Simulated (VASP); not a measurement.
# Ti3Nb (Pm-3m) in VASP: further runs

Runs on Ti3Nb. Level: r2SCAN. Tasks: single point.

Program: VASP 6.6.1. These are calculated values, not measurements. Logs are shortened: lines on timing, memory, paths and dates and some standing lists are left out, and cuts for length are marked.

### Step 1. The cell of the first run

The structure is cubic, space group Pm-3m (No. 221). Conventional cell: a = 4.133 Å, b = 4.133 Å, c = 4.133 Å, α = 90.00°, β = 90.00°, γ = 90.00°. Ti (site symmetry 4/mmm) has 8 Ti at 2.92 Å and 4 Nb at 2.92 Å within 3.8 Å. Nb (site symmetry m-3m) has 12 Ti at 2.92 Å within 3.8 Å.

### Step 2. Single point, r2SCAN

The input, POSCAR:

```
Ti3Nb
1.0
    4.1334330000      0.0000000000      0.0000000000
    0.0000000000      4.1334330000      0.0000000000
    0.0000000000      0.0000000000      4.1334330000
Ti Nb
3 1
Direct
    0.0000000000      0.5000000000      0.5000000000
    0.5000000000      0.0000000000      0.5000000000
    0.5000000000      0.5000000000      0.0000000000
    0.0000000000      0.0000000000      0.0000000000
```

The input, INCAR.step1:

```
SYSTEM = Ti3Nb
  ALGO = Normal
  EDIFF = 1E-4
  ENCUT = 520
  GGA = PE
  ISMEAR = 0
  LASPH = .TRUE.
  LCHARG = .FALSE.
  LREAL = .FALSE.
  LWAVE = .TRUE.
  NBANDS = 32
  NELM = 100
  PREC = Accurate
  SIGMA = 0.1
```

The input, INCAR.step2:

```
SYSTEM = Ti3Nb
  ALGO = Normal
  EDIFF = 1E-7
  ENCUT = 520
  ISIF = 2
  ISMEAR = 0
  ISTART = 1
  LASPH = .TRUE.
  LCHARG = .TRUE.
  LELF = .TRUE.
  LMIXTAU = .TRUE.
  LREAL = .FALSE.
  LVHAR = .TRUE.
  LWAVE = .FALSE.
  METAGGA = R2SCAN
  NBANDS = 32
  NELM = 100
  PREC = Accurate
  SIGMA = 0.1
```

The input, KPOINTS:

```
k-points
0
G
  10 10 10
  0 0 0
```

Potentials or basis: VASP PAW PBE potentials, release 64 (Ti_sv, Nb_sv).

Started as:

```sh
$ cat potpaw_PBE.64/Ti_sv/POTCAR potpaw_PBE.64/Nb_sv/POTCAR > POTCAR
$ cp INCAR.step1 INCAR
$ mpirun -np 1 vasp_std > vasp.out
$ cp INCAR.step2 INCAR
$ mpirun -np 1 vasp_std > vasp.out
```

OUTCAR:

```text
SYSTEM = Ti3Nb
   EDIFF = 1E-7
   ENCUT = 520
   ISIF = 2
   ISMEAR = 0
   ISTART = 1
   LASPH = .TRUE.
   LREAL = .FALSE.
   METAGGA = R2SCAN
   NELM = 100
   PREC = Accurate

 ion  position               nearest neighbor table
   1  0.000  0.500  0.500-   4 2.92   4 2.92   4 2.92   4 2.92
   2  0.500  0.000  0.500-   4 2.92   4 2.92   4 2.92   4 2.92
   3  0.500  0.500  0.000-   4 2.92   4 2.92   4 2.92   4 2.92
   4  0.000  0.000  0.000-   1 2.92   2 2.92   3 2.92   1 2.92   2 2.92   1 2.92   3 2.92   1 2.92
                             2 2.92   3 2.92   2 2.92   3 2.92

  LATTYP: Found a simple cubic cell.
 ALAT       =     4.1334330000

  Lattice vectors:

 A1 = (   4.1334330000,   0.0000000000,   0.0000000000)
 A2 = (   0.0000000000,   4.1334330000,   0.0000000000)
 A3 = (   0.0000000000,   0.0000000000,   4.1334330000)

Analysis of symmetry for initial positions (statically):
=====================================================================
 Subroutine PRICEL returns:
 Original cell was already a primitive cell.

 Routine SETGRP: Setting up the symmetry group for a
 simple cubic supercell.

 Subroutine GETGRP returns: Found 48 space group operations
 (whereof 48 operations were pure point group operations)
 out of a pool of 48 trial point group operations.

The static configuration has the point symmetry O_h .

Analysis of symmetry for dynamics (positions and initial velocities):
=====================================================================
 Subroutine PRICEL returns:
 Original cell was already a primitive cell.

 Routine SETGRP: Setting up the symmetry group for a
 simple cubic supercell.

 Subroutine GETGRP returns: Found 48 space group operations
 (whereof 48 operations were pure point group operations)
 out of a pool of 48 trial point group operations.

The dynamic configuration has the point symmetry O_h .

 Subroutine INISYM returns: Found 48 space group operations
 (whereof 48 operations are pure point group operations),
 and found     1 'primitive' translations

----------------------------------------------------------------------------------------

                                     Primitive cell

  volume of cell :      70.6208

  direct lattice vectors                    reciprocal lattice vectors
     4.133433000  0.000000000  0.000000000     0.241929650  0.000000000  0.000000000
     0.000000000  4.133433000  0.000000000     0.000000000  0.241929650  0.000000000
     0.000000000  0.000000000  4.133433000     0.000000000  0.000000000  0.241929650

  length of vectors
     4.133433000  4.133433000  4.133433000     0.241929650  0.241929650  0.241929650

  position of ions in fractional coordinates (direct lattice)
     0.000000000  0.500000000  0.500000000
     0.500000000  0.000000000  0.500000000
     0.500000000  0.500000000  0.000000000
     0.000000000  0.000000000  0.000000000

  ion indices of the primitive-cell ions
   primitive index   ion index
                 1           1
                 2           2
                 3           3
                 4           4

----------------------------------------------------------------------------------------

 KPOINTS: k-points

Automatic generation of k-mesh.
 Grid dimensions read from file:
 generate k-points for:   10   10   10

 Generating k-lattice:

  Cartesian coordinates                     Fractional coordinates (reciprocal lattice)
     0.024192965  0.000000000  0.000000000     0.100000000  0.000000000  0.000000000
     0.000000000  0.024192965  0.000000000     0.000000000  0.100000000  0.000000000
     0.000000000  0.000000000  0.024192965     0.000000000  0.000000000  0.100000000

  Length of vectors
     0.024192965  0.024192965  0.024192965

  Shift w.r.t. Gamma in fractional coordinates (k-lattice)
     0.000000000  0.000000000  0.000000000

 Subroutine IBZKPT returns following result:
 ===========================================

 Found     56 irreducible k-points:

 Following reciprocal coordinates:
            Coordinates               Weight
  0.000000  0.000000  0.000000      1.000000
  0.100000  0.000000  0.000000      6.000000
  0.200000  0.000000  0.000000      6.000000
  0.300000  0.000000  0.000000      6.000000
  0.400000  0.000000  0.000000      6.000000
  0.500000  0.000000  0.000000      3.000000
[... 16 lines left out ...]
  0.200000  0.100000  0.100000     24.000000
  0.300000  0.100000  0.100000     24.000000
 [... further k-points ...]
   k-points           NKPTS =     56   k-points in BZ     NKDIM =     56   number of bands    NBANDS=     32
   number of dos      NEDOS =    301   number of ions     NIONS =      4
   total plane-waves  NPLWV =  32768
   dimension x,y,z NGX =    32 NGY =   32 NGZ =   32
   dimension x,y,z NGXF=    64 NGYF=   64 NGZF=   64
   ions per type =               3   1
   NGX,Y,Z   is equivalent  to a cutoff of  12.87, 12.87, 12.87 a.u.
   NGXF,Y,Z  is equivalent  to a cutoff of  25.74, 25.74, 25.74 a.u.
 SYSTEM =  Ti3Nb
   PREC   = accura    normal or accurate (medium, high low for compatibility)
   ISTART =      1    job   : 0-new  1-cont  2-samecut
   ICHARG =      0    charge: 1-file 2-atom 10-const
   ISPIN  =      1    spin polarized calculation?
   LNONCOLLINEAR =      F non collinear calculations
   LSORBIT =      F    spin-orbit coupling
   LASPH  =      T    aspherical Exc in radial PAW
   ENCUT  =  520.0 eV  38.22 Ry    6.18 a.u.   7.69  7.69  7.69*2*pi/ulx,y,z
   NELM   =    100;   NELMIN=  2; NELMDL=  0     # of ELM steps
   EDIFF  = 0.1E-06   stopping-criterion for ELM
   LREAL  =      F    real-space projection
   EDIFFG = 0.1E-05   stopping-criterion for IOM
   NSW    =      0    number of steps for IOM
   IBRION =     -1    ionic relax: 0-MD 1-quasi-New 2-CG
   NFREE  =      0    steps in history (QN), initial steepest desc. (CG)
   ISIF   =      2    stress and relaxation
   ISYM   =      2    0-nonsym 1-usesym 2-fastsym
   POTIM  = 0.5000    time-step for ionic-motion
   TEBEG  =    0.0;   TEEND  =   0.0 temperature during run
   PSTRESS=    0.0 pullay stress
   NELECT =      49.0000    total number of electrons
   NUPDOWN=      -1.0000    fix difference up-down
   EMIN   =  10.00;   EMAX   =-10.00  energy-range for DOS
   EFERMI =   0.00;   METHOD = LEGACY
   ISMEAR =     0;   SIGMA  =   0.10  broadening in eV -4-tet -1-fermi 0-gaus
   EFERMI_NEDOS =   21; number of points for ismear=-14 and -15
   IALGO  =     38    algorithm
   IMIX   =      4    mixing-type and parameters
     AMIX     =   0.40;   BMIX     =  1.00
     AMIX_MAG =   1.60;   BMIX_MAG =  1.00
  volume/ion in A,a.u.               =      17.66       119.14
  Fermi-wavevector in a.u.,A,eV,Ry     =   1.449314  2.738807 28.579206  2.100512
  Thomas-Fermi vector in A             =   2.567055
   LORBIT       =      0    0 simple, 1 ext, 2 COOP (PROOUT), +10 PAW based schemes
   METAGGA = R2SCAN    functional components
   LHFCALC =     F    Hartree Fock is set to
   AEXX    =    0.0000 exact exchange contribution
   IVDW    =     0    specifies the selected vdW correction
   LEPSILON=     F    determine dielectric tensor
   LRPA    =     F    only Hartree local field effects (RPA)
 non-spin polarized calculation
 Gauss-broadening in eV      SIGMA  =   0.10
  energy-cutoff  :      520.00
  volume of cell :       70.62
 maximum number of plane-waves:      1935
 NGX is ok and might be reduce to    32
   NGX = 15   NGY = 15   NGZ = 15

 number of electron      49.0000004 magnetization

 Free energy of the ion-electron system (eV)
  ---------------------------------------------------
  ext. energy  EPLUGINS =         0.00000000
  ---------------------------------------------------
  free energy    TOTEN  =       -63.34858827 eV

  energy without entropy =      -63.31510843  energy(sigma->0) =      -63.33184835

 E-fermi :   9.0225     XC(G=0): -12.6917

 val. band max:        9.0199467736   @ k =   0.3000   0.1000   0.0000
 cond. band min:       9.0339779368   @ k =   0.5000   0.5000   0.1000
 fundamental gap:      0.0140311632
 Fermi energy:         9.0225081230

 k-point     1 :       0.0000    0.0000    0.0000
  band No.  band energies     occupation
      1     -50.1098      2.00000
      2     -49.9868      2.00000
      3     -49.9868      2.00000
      4     -47.1822      2.00000
      5     -25.5012      2.00000
      6     -25.5012      2.00000
[... 24 lines left out ...]
     31      11.9987      0.00000
     32      12.7379      0.00000

 k-point     2 :       0.1000    0.0000    0.0000
  band No.  band energies     occupation
      1     -50.1069      2.00000
      2     -49.9894      2.00000
      3     -49.9867      2.00000
      4     -47.1824      2.00000
      5     -25.4937      2.00000
      6     -25.4937      2.00000
[... 24 lines left out ...]
     31      11.7839      0.00000
     32      12.6432      0.00000

 k-point     3 :       0.2000    0.0000    0.0000
  band No.  band energies     occupation
      1     -50.0989      2.00000
      2     -49.9968      2.00000
      3     -49.9866      2.00000
      4     -47.1830      2.00000
      5     -25.4723      2.00000
      6     -25.4723      2.00000
[... 24 lines left out ...]
     31      11.8515      0.00000
     32      12.3337      0.00000

 k-point     4 :       0.3000    0.0000    0.0000
  band No.  band energies     occupation
      1     -50.0870      2.00000
      2     -50.0081      2.00000
      3     -49.9865      2.00000
      4     -47.1837      2.00000
      5     -25.4410      2.00000
      6     -25.4410      2.00000
[... 24 lines left out ...]
     31      11.8038      0.00000
     32      12.0065      0.00000

 k-point     5 :       0.4000    0.0000    0.0000
  band No.  band energies     occupation
      1     -50.0739      2.00000
      2     -50.0208      2.00000
      3     -49.9864      2.00000
      4     -47.1842      2.00000
      5     -25.4083      2.00000
      6     -25.4083      2.00000
[... 584 lines left out ...]
     31      10.8099      0.00000
     32      10.8559      0.00000

 k-point    22 :       0.1000    0.1000    0.1000
  band No.  band energies     occupation
      1     -50.1015      2.00000
      2     -49.9905      2.00000
      3     -49.9905      2.00000
      4     -47.1828      2.00000
      5     -25.4964      2.00000
      6     -25.4663      2.00000
[... 24 lines left out ...]
     31      11.6774      0.00000
     32      12.3873      0.00000

 k-point    23 :       0.2000    0.1000    0.1000
  band No.  band energies     occupation
      1     -50.0939      2.00000
      2     -49.9976      2.00000
      3     -49.9904      2.00000
      4     -47.1833      2.00000
      5     -25.4864      2.00000
      6     -25.4469      2.00000
[... 24 lines left out ...]
     31      11.7700      0.00000
     32      12.1140      0.00000

 k-point    24 :       0.3000    0.1000    0.1000
  band No.  band energies     occupation
      1     -50.0825      2.00000
      2     -50.0084      2.00000
      3     -49.9903      2.00000
      4     -47.1839      2.00000
      5     -25.4632      2.00000
      6     -25.4175      2.00000
[... 24 lines left out ...]
     31      11.7338      0.00000
     32      11.7713      0.00000

 [... further k-points ...]
[... 5 lines left out ...]
  --------------------------------------------------------------------------------------
  -------------------------------------------------------------------------------------
  Total       -0.1497188     -0.1497188     -0.1497188      0.0000000     -0.0000000     -0.0000000
  in kB       -3.3966771     -3.3966771     -3.3966771      0.0000000     -0.0000000     -0.0000000
  external PRESSURE =      -3.3966771 kB  Pullay stress =       0.0000000 kB

 VOLUME and BASIS-vectors are now :
 -----------------------------------------------------------------------------
  energy-cutoff  :      520.00
  volume of cell :       70.62
      direct lattice vectors                 reciprocal lattice vectors
     4.133433000  0.000000000  0.000000000     0.241929650  0.000000000  0.000000000
     0.000000000  4.133433000  0.000000000     0.000000000  0.241929650  0.000000000
     0.000000000  0.000000000  4.133433000     0.000000000  0.000000000  0.241929650

 POSITION                                       TOTAL-FORCE (eV/Angst)
 -----------------------------------------------------------------------------------
      0.00000      2.06672      2.06672         0.000000      0.000000      0.000000
      2.06672      0.00000      2.06672         0.000000      0.000000      0.000000
      2.06672      2.06672      0.00000         0.000000      0.000000      0.000000
      0.00000      0.00000      0.00000         0.000000      0.000000      0.000000
 -----------------------------------------------------------------------------------
    total drift:                                0.000000     -0.000000     -0.000000

  FREE ENERGIE OF THE ION-ELECTRON SYSTEM (eV)
  ---------------------------------------------------
  free  energy   TOTEN  =       -63.3485882745 eV

  energy  without entropy=      -63.3151084309  energy(sigma->0) =      -63.33184835
```

Run time: 2.8 min. Hardware: 1 thread of Intel Xeon 6975P-C (Granite Rapids), shared host; peak memory 0.26 GiB.

Results:

| Quantity | Value |
| --- | --- |
| Free energy | -63.3486 eV |
| Pressure | -0.3 GPa |
| Band gap on the k mesh | zero (an odd number of electrons rules out a gap without spin polarisation) |

Levels at points of the mesh, in eV from the Fermi level:
| k point | band 21 | band 22 | band 23 | band 24 | band 25 | band 26 | band 27 | band 28 |
| --- | --- | --- | --- | --- | --- | --- | --- | --- |
| (0.00, 0.00, 0.00) | -2.30 | -2.30 | -2.30 | 0.79 | 0.79 | 0.79 | 2.74 | 2.74 |
| (0.50, 0.00, 0.00) | -1.27 | -1.00 | -1.00 | -0.66 | -0.36 | -0.36 | 1.13 | 1.22 |
| (0.50, 0.50, 0.00) | -0.94 | -0.94 | -0.55 | -0.48 | -0.27 | -0.21 | -0.04 | -0.04 |
| (0.50, 0.50, 0.50) | 0.28 | 0.47 | 0.47 | 0.70 | 0.70 | 0.70 | 0.76 | 0.76 |

Caveat: the PAW data sets were made with another functional, which shifts forces and pressure a little.

### Step 3. Single point, r2SCAN (strained)

The input, POSCAR:

```
Ti3Nb
1.0
    4.1003655360      0.0000000000      0.0000000000
    0.0000000000      4.1003655360      0.0000000000
    0.0000000000      0.0000000000      4.1003655360
Ti Nb
3 1
Direct
    0.0000000000      0.5000000000      0.5000000000
    0.5000000000      0.0000000000      0.5000000000
    0.5000000000      0.5000000000      0.0000000000
    0.0000000000      0.0000000000      0.0000000000
```

The input, INCAR.step1:

```
PREC = Accurate
ENCUT = 520
ISMEAR = 0
SIGMA = 0.1
LREAL = F
LASPH = T
NELM = 100
NBANDS = 32
GGA = PE
ALGO = Normal
EDIFF = 1E-4
LWAVE = T
LCHARG = F
```

The input, INCAR.step2:

```
PREC = Accurate
ENCUT = 520
EDIFF = 1E-6
ISMEAR = 0
SIGMA = 0.1
LREAL = F
LASPH = T
NELM = 100
ALGO = Normal
ISIF = 2
LWAVE = F
LCHARG = F
METAGGA = R2SCAN
LMIXTAU = T
NBANDS = 32
ISTART = 1
```

The input, KPOINTS:

```
Automatic mesh
0
Gamma
  10 10 10
```

Potentials or basis: VASP PAW PBE potentials, release 64 (Ti_sv, Nb_sv).

Started as:

```sh
$ cat potpaw_PBE.64/Ti_sv/POTCAR potpaw_PBE.64/Nb_sv/POTCAR > POTCAR
$ cp INCAR.step1 INCAR
$ mpirun -np 1 vasp_std > vasp.out
$ cp INCAR.step2 INCAR
$ mpirun -np 1 vasp_std > vasp.out
```

Run time: 3.5 min. Hardware: 1 thread of Intel Xeon 6975P-C (Granite Rapids), shared host; peak memory 0.24 GiB.

It converged, with:

```
Free energy            : -63.3348 eV
Pressure               : 2.8 GPa
Band gap on the k mesh : zero (an odd number of electrons rules out a gap without spin polarisation)
```

Levels at points of the mesh, in eV from the Fermi level:
```
           k point  band 21  band 22  band 23  band 24  band 25  band 26  band 27  band 28
(0.00, 0.00, 0.00)    -2.38    -2.38    -2.38     0.79     0.79     0.79     2.81     2.81
(0.50, 0.00, 0.00)    -1.33    -1.03    -1.03    -0.70    -0.37    -0.37     1.15     1.24
(0.50, 0.50, 0.00)    -0.98    -0.98    -0.59    -0.50    -0.30    -0.22    -0.06    -0.06
(0.50, 0.50, 0.50)     0.33     0.47     0.47     0.71     0.71     0.71     0.80     0.80
```

Caveat: the cell differs from its parent crystal (strained); the PAW data sets were made with another functional, which shifts forces and pressure a little.
